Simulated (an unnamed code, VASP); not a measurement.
**Cross-check of LiPd between VASP and the unnamed code**

Aim: how closely do two programs agree when they are given the same cell, functional and k mesh? The cell is taken from a series of runs on this material, whose earlier steps may have relaxed, scaled, displaced or heated it; both programs get it as it stands.

Calculated with the unnamed code; plane waves, with VASP 6.6.1 beside it; PBEsol.

### Step 1. Starting point

Symmetry: Pm-3m, No. 221, cubic system. The conventional cell has a = 2.938 Å, b = 2.938 Å, c = 2.938 Å, α = 90.00°, β = 90.00°, γ = 90.00°. Li has 8 Pd at 2.54 Å nearest. Nearest to Pd lie 8 Li at 2.54 Å. Farther neighbours are not listed.

### Step 2. VASP: zone-centre phonons, PBEsol

Second derivatives magnify differences that forces hide, and they need a tight electronic threshold.

Lines of VASP's logs that name or quote its potential files are left out.

The input, INCAR:

```
SYSTEM = LiPd
PREC = Accurate
ENCUT = 750
EDIFF = 1E-08
NELM = 120
ISMEAR = 1
SIGMA = 0.2
LREAL = .FALSE.
ALGO = Normal
GGA = PS
NBANDS = 12
LASPH = .TRUE.
LORBIT = 11
LWAVE = .FALSE.
LCHARG = .FALSE.
ISIF = 2
IBRION = 8
GGA_COMPAT = .FALSE.
KPAR = 2
```

The input, POSCAR:

```
LiPd
1.0
    2.9382761439      0.0000000000      0.0000000000
    0.0000000000      2.9382761439      0.0000000000
    0.0000000000      0.0000000000      2.9382761439
Li Pd
1 1
Direct
    0.0000000000      0.0000000000      0.0000000000
    0.5000000000      0.5000000000      0.5000000000
```

The input, KPOINTS:

```
Automatic mesh
0
Gamma
16 16 16
0 0 0
```

Potentials, in the order of the species: Li_sv and Pd (PBE family, release 64).

The run is started by

```sh
$ mpirun -np 2 vasp_std
```

Numbers of over 12 decimals in the logs are rounded to 6 here.

What it wrote:

```text
[banner, memory and clock lines left out]
running    2 mpi-ranks, on    1 nodes
 distrk:  each k-point on    1 cores,    2 groups
 distr:  one band on    1 cores,    1 groups

 POSCAR found type information on POSCAR LiPd
 POSCAR found :  2 types and       2 ions
|                                                                             |
|               ----> ADVICE to this user running VASP <----                  |
|                                                                             |
|     You enforced a specific xc type in the INCAR file but a different       |
|     [... a line on the potential file left out ...]
|     I HOPE YOU KNOW WHAT YOU ARE DOING!                                     |
|                                                                             |

 LDA part: xc-table for (Slater+PW92), standard interpolation
 POSCAR, INCAR and KPOINTS ok, starting setup
 FFT: planning ... GRIDC
 FFT: planning ... GRID_SOFT
 FFT: planning ... GRID
 WAVECAR not read
 entering main loop
       N       E                     dE             d eps       ncg     rms          rms(c)
DAV:   1     0.635917669153E+02    0.63592E+02   -0.72027E+03  3960   0.134E+03
DAV:   2    -0.721544584350E+01   -0.70807E+02   -0.66362E+02  4448   0.237E+02
DAV:   3    -0.907220531200E+01   -0.18568E+01   -0.18431E+01  5048   0.371E+01
DAV:   4    -0.912070419620E+01   -0.48499E-01   -0.48457E-01  4992   0.594E+00
DAV:   5    -0.912180085255E+01   -0.10967E-02   -0.10966E-02  5128   0.794E-01    0.597E+00
DAV:   6    -0.874580276137E+01    0.37600E+00   -0.42306E+00  4544   0.153E+01    0.205E+00
DAV:   7    -0.865065483880E+01    0.95148E-01   -0.40401E-01  4412   0.525E+00    0.615E-01
DAV:   8    -0.864683961212E+01    0.38152E-02   -0.73947E-03  4860   0.760E-01    0.297E-01
DAV:   9    -0.864632640186E+01    0.51321E-03   -0.30251E-03  4976   0.427E-01    0.400E-02
DAV:  10    -0.864636127424E+01   -0.34872E-04   -0.11237E-04  4788   0.105E-01    0.189E-02
DAV:  11    -0.864635543409E+01    0.58402E-05   -0.35851E-05  5036   0.517E-02    0.156E-03
DAV:  12    -0.864635559860E+01   -0.16451E-06   -0.42576E-07  4756   0.737E-03    0.813E-04
DAV:  13    -0.864635557988E+01    0.18723E-07   -0.10681E-07  4668   0.296E-03    0.179E-04
DAV:  14    -0.864635556569E+01    0.14182E-07   -0.14367E-09  3608   0.448E-04    0.815E-05
DAV:  15    -0.864635558684E+01   -0.21145E-07   -0.76538E-10  2868   0.250E-04    0.182E-05
DAV:  16    -0.864635558506E+01    0.17753E-08   -0.21894E-10  2744   0.125E-04
   1 F= -.86463556E+01 E0= -.86465395E+01  d E =0.551788E-03
 Linear response reoptimize wavefunctions to high precision
DAV:   1    -0.864635558465E+01    0.41575E-09   -0.52764E-11  2836   0.588E-05
DAV:   2    -0.864635558466E+01   -0.14097E-10   -0.12490E-11  2660   0.272E-05
 Linear response DOF=           2
 Linear response progress:
  Degree of freedom:   1/  2
       N       E                     dE             d eps       ncg     rms          rms(c)
RMM:   1    -0.177981361394E+00   -0.17798E+00    0.55587E+00 12956   0.248E+01
RMM:   2    -0.187085804088E+00   -0.91044E-02   -0.20485E-02 17284   0.109E+00    0.375E-02
RMM:   3    -0.187263567132E+00   -0.17776E-03   -0.28867E-03 20458   0.329E-01    0.190E-02
RMM:   4    -0.187351183275E+00   -0.87616E-04   -0.59510E-04 20904   0.146E-01    0.861E-03
RMM:   5    -0.187409662020E+00   -0.58479E-04   -0.11924E-04 20806   0.452E-02    0.199E-03
RMM:   6    -0.187426305365E+00   -0.16643E-04   -0.51545E-05 22174   0.169E-02    0.123E-03
RMM:   7    -0.187462913839E+00   -0.36608E-04   -0.38118E-05 20655   0.115E-02    0.363E-04
RMM:   8    -0.187458926097E+00    0.39877E-05   -0.27586E-05 21611   0.748E-03    0.108E-04
RMM:   9    -0.187456820437E+00    0.21057E-05   -0.20878E-05 21043   0.575E-03    0.130E-04
RMM:  10    -0.187456966344E+00   -0.14591E-06   -0.16256E-05 23346   0.445E-03    0.150E-04
RMM:  11    -0.187457893524E+00   -0.92718E-06   -0.12986E-05 20498   0.371E-03    0.129E-04
 first order change of Fermi-energy  -0.31871E-04
 force on displaced ion       1 direction 1 :  -3.762  -0.000   0.000
 Linear response progress:
  Degree of freedom:   2/  2
       N       E                     dE             d eps       ncg     rms          rms(c)
RMM:   1    -0.249962284089E+00   -0.24996E+00   -0.21316E-01 17513   0.361E+00
RMM:   2    -0.252134884797E+00   -0.21726E-02   -0.58965E-03 17645   0.513E-01    0.827E-02
RMM:   3    -0.252264343655E+00   -0.12946E-03   -0.31725E-04 19711   0.113E-01    0.489E-02
RMM:   4    -0.252492074700E+00   -0.22773E-03   -0.16842E-04 19384   0.869E-02    0.978E-03
RMM:   5    -0.252481372043E+00    0.10703E-04   -0.55912E-06 20808   0.160E-02    0.887E-03
RMM:   6    -0.252396561096E+00    0.84811E-04   -0.90353E-06 18682   0.190E-02    0.191E-03
RMM:   7    -0.252404809444E+00   -0.82483E-05   -0.40345E-07 19897   0.487E-03    0.528E-04
RMM:   8    -0.252399522990E+00    0.52865E-05   -0.15178E-07 21552   0.149E-03    0.184E-04
RMM:   9    -0.252396833641E+00    0.26893E-05   -0.79078E-08 22222   0.628E-04    0.471E-05
RMM:  10    -0.252396667874E+00    0.16577E-06   -0.73714E-08 22023   0.317E-04    0.237E-05
RMM:  11    -0.252396876664E+00   -0.20879E-06   -0.80452E-08 21816   0.237E-04    0.243E-06
RMM:  12    -0.252396867039E+00    0.96246E-08   -0.68603E-08 23648   0.194E-04    0.754E-07
 first order change of Fermi-energy   0.77414E-03
 force on displaced ion       2 direction 1 :  -3.752  -0.000  -0.000
 Linear response finished
```

OUTCAR, selected parts (step 2):

```text
ion  position               nearest neighbor table
   1  0.000  0.000  0.000-   2 2.54   2 2.54   2 2.54   2 2.54   2 2.54   2 2.54   2 2.54   2 2.54

  LATTYP: Found a simple cubic cell.
 ALAT       =     2.9382761439

 Subroutine GETGRP returns: Found 48 space group operations
 (whereof 48 operations were pure point group operations)

The static configuration has the point symmetry O_h .

 Found    165 irreducible k-points:

   k-points           NKPTS =    165   k-points in BZ     NKDIM =    165   number of bands    NBANDS=     12

   dimension x,y,z NGX =    28 NGY =   28 NGZ =   28
   dimension x,y,z NGXF=    56 NGYF=   56 NGZF=   56

   ENCUT  =  750.0 eV  55.12 Ry    7.42 a.u.   6.56  6.56  6.56*2*pi/ulx,y,z

   NELECT =      13.0000    total number of electrons

 k-points in reciprocal lattice and weights: Automatic mesh
   0.00000000  0.00000000  0.00000000       0.000
   0.06250000  0.00000000  0.00000000       0.001
   0.12500000  0.00000000  0.00000000       0.001
   0.18750000  0.00000000  0.00000000       0.001
   0.25000000  0.00000000  0.00000000       0.001
   0.31250000  0.00000000  0.00000000       0.001
   0.37500000  0.00000000  0.00000000       0.001
   0.43750000  0.00000000  0.00000000       0.001
   0.50000000  0.00000000  0.00000000       0.001
[...]
0.50000000  0.50000000  0.43750000       0.001
   0.50000000  0.50000000  0.50000000       0.000

 average (electrostatic) potential at core
       1 -56.8658       2 -73.3584

  Total        0.0045037      0.0045037      0.0045037     -0.0000000     -0.0000000      0.0000000
  in kB        0.2844462      0.2844462      0.2844462     -0.0000000     -0.0000000      0.0000000
  external PRESSURE =       0.2844462 kB  Pullay stress =       0.0000000 kB

  energy-cutoff  :      750.00
  volume of cell :       25.37
      direct lattice vectors                 reciprocal lattice vectors
     2.938276144  0.000000000  0.000000000     0.340335609  0.000000000  0.000000000
     0.000000000  2.938276144  0.000000000     0.000000000  0.340335609  0.000000000
     0.000000000  0.000000000  2.938276144     0.000000000  0.000000000  0.340335609

 POSITION                                       TOTAL-FORCE (eV/Angst)
 -----------------------------------------------------------------------------------
      0.00000      0.00000      0.00000         0.000000      0.000000      0.000000
      1.46914      1.46914      1.46914         0.000000      0.000000      0.000000
 -----------------------------------------------------------------------------------
    total drift:                                0.000000      0.000000      0.000000

 Eigenvectors and eigenvalues of the dynamical matrix
 ----------------------------------------------------

   1 f  =   11.822076 THz    74.280292 2PiTHz  394.341997 cm-1    48.892154 meV
             X         Y         Z           dx          dy          dz
      0.000000  0.000000  0.000000     0.000000    0.968679    0.000000
      1.469138  1.469138  1.469138     0.000000   -0.248315    0.000000

   2 f  =   11.822076 THz    74.280292 2PiTHz  394.341997 cm-1    48.892154 meV
             X         Y         Z           dx          dy          dz
      0.000000  0.000000  0.000000     0.968679   -0.000000   -0.000000
      1.469138  1.469138  1.469138    -0.248315   -0.000000    0.000000

   3 f  =   11.822076 THz    74.280292 2PiTHz  394.341997 cm-1    48.892154 meV
             X         Y         Z           dx          dy          dz
      0.000000  0.000000  0.000000    -0.000000    0.000000   -0.968679
      1.469138  1.469138  1.469138    -0.000000   -0.000000    0.248315

   4 f/i=    0.003431 THz     0.021556 2PiTHz    0.114436 cm-1     0.014188 meV
             X         Y         Z           dx          dy          dz
      0.000000  0.000000  0.000000    -0.072167   -0.237472    0.007718
      1.469138  1.469138  1.469138    -0.281526   -0.926378    0.030107

   5 f/i=    0.003431 THz     0.021556 2PiTHz    0.114436 cm-1     0.014188 meV
             X         Y         Z           dx          dy          dz
      0.000000  0.000000  0.000000     0.013064    0.004088    0.247938
      1.469138  1.469138  1.469138     0.050964    0.015946    0.967206

   6 f/i=    0.003431 THz     0.021556 2PiTHz    0.114436 cm-1     0.014188 meV
             X         Y         Z           dx          dy          dz
      0.000000  0.000000  0.000000    -0.237238    0.072464    0.011306
      1.469138  1.469138  1.469138    -0.925465    0.282681    0.044104

 ELASTIC MODULI CONTR FROM IONIC RELAXATION (kBar)
 Direction    XX          YY          ZZ          XY          YZ          ZX
 --------------------------------------------------------------------------------
 XX           0.0000      0.0000      0.0000      0.0000      0.0000      0.0000
 YY           0.0000      0.0000      0.0000      0.0000      0.0000      0.0000
 ZZ           0.0000      0.0000      0.0000      0.0000      0.0000      0.0000
 XY           0.0000      0.0000      0.0000      0.0000      0.0000      0.0000
 YZ           0.0000      0.0000      0.0000      0.0000      0.0000      0.0000
 ZX           0.0000      0.0000      0.0000      0.0000      0.0000      0.0000
 --------------------------------------------------------------------------------
```

(Part 1 of 2 ends here.)

[Lines on the potential files, build, host, timing and source positions are cut from VASP's logs without a mark.]

[Logs are printed without paths, hosts, clocks, repeated set-up lines and the standing remarks that a program may print on its own settings, such as how far it seeks lower states.]

[Hosts, paths, dates, database ids (printed as entryN), source tags and the programs' standing remarks are cut or masked in the printed files.]

[VASP runs that did not converge can be left out without a line of their own.]
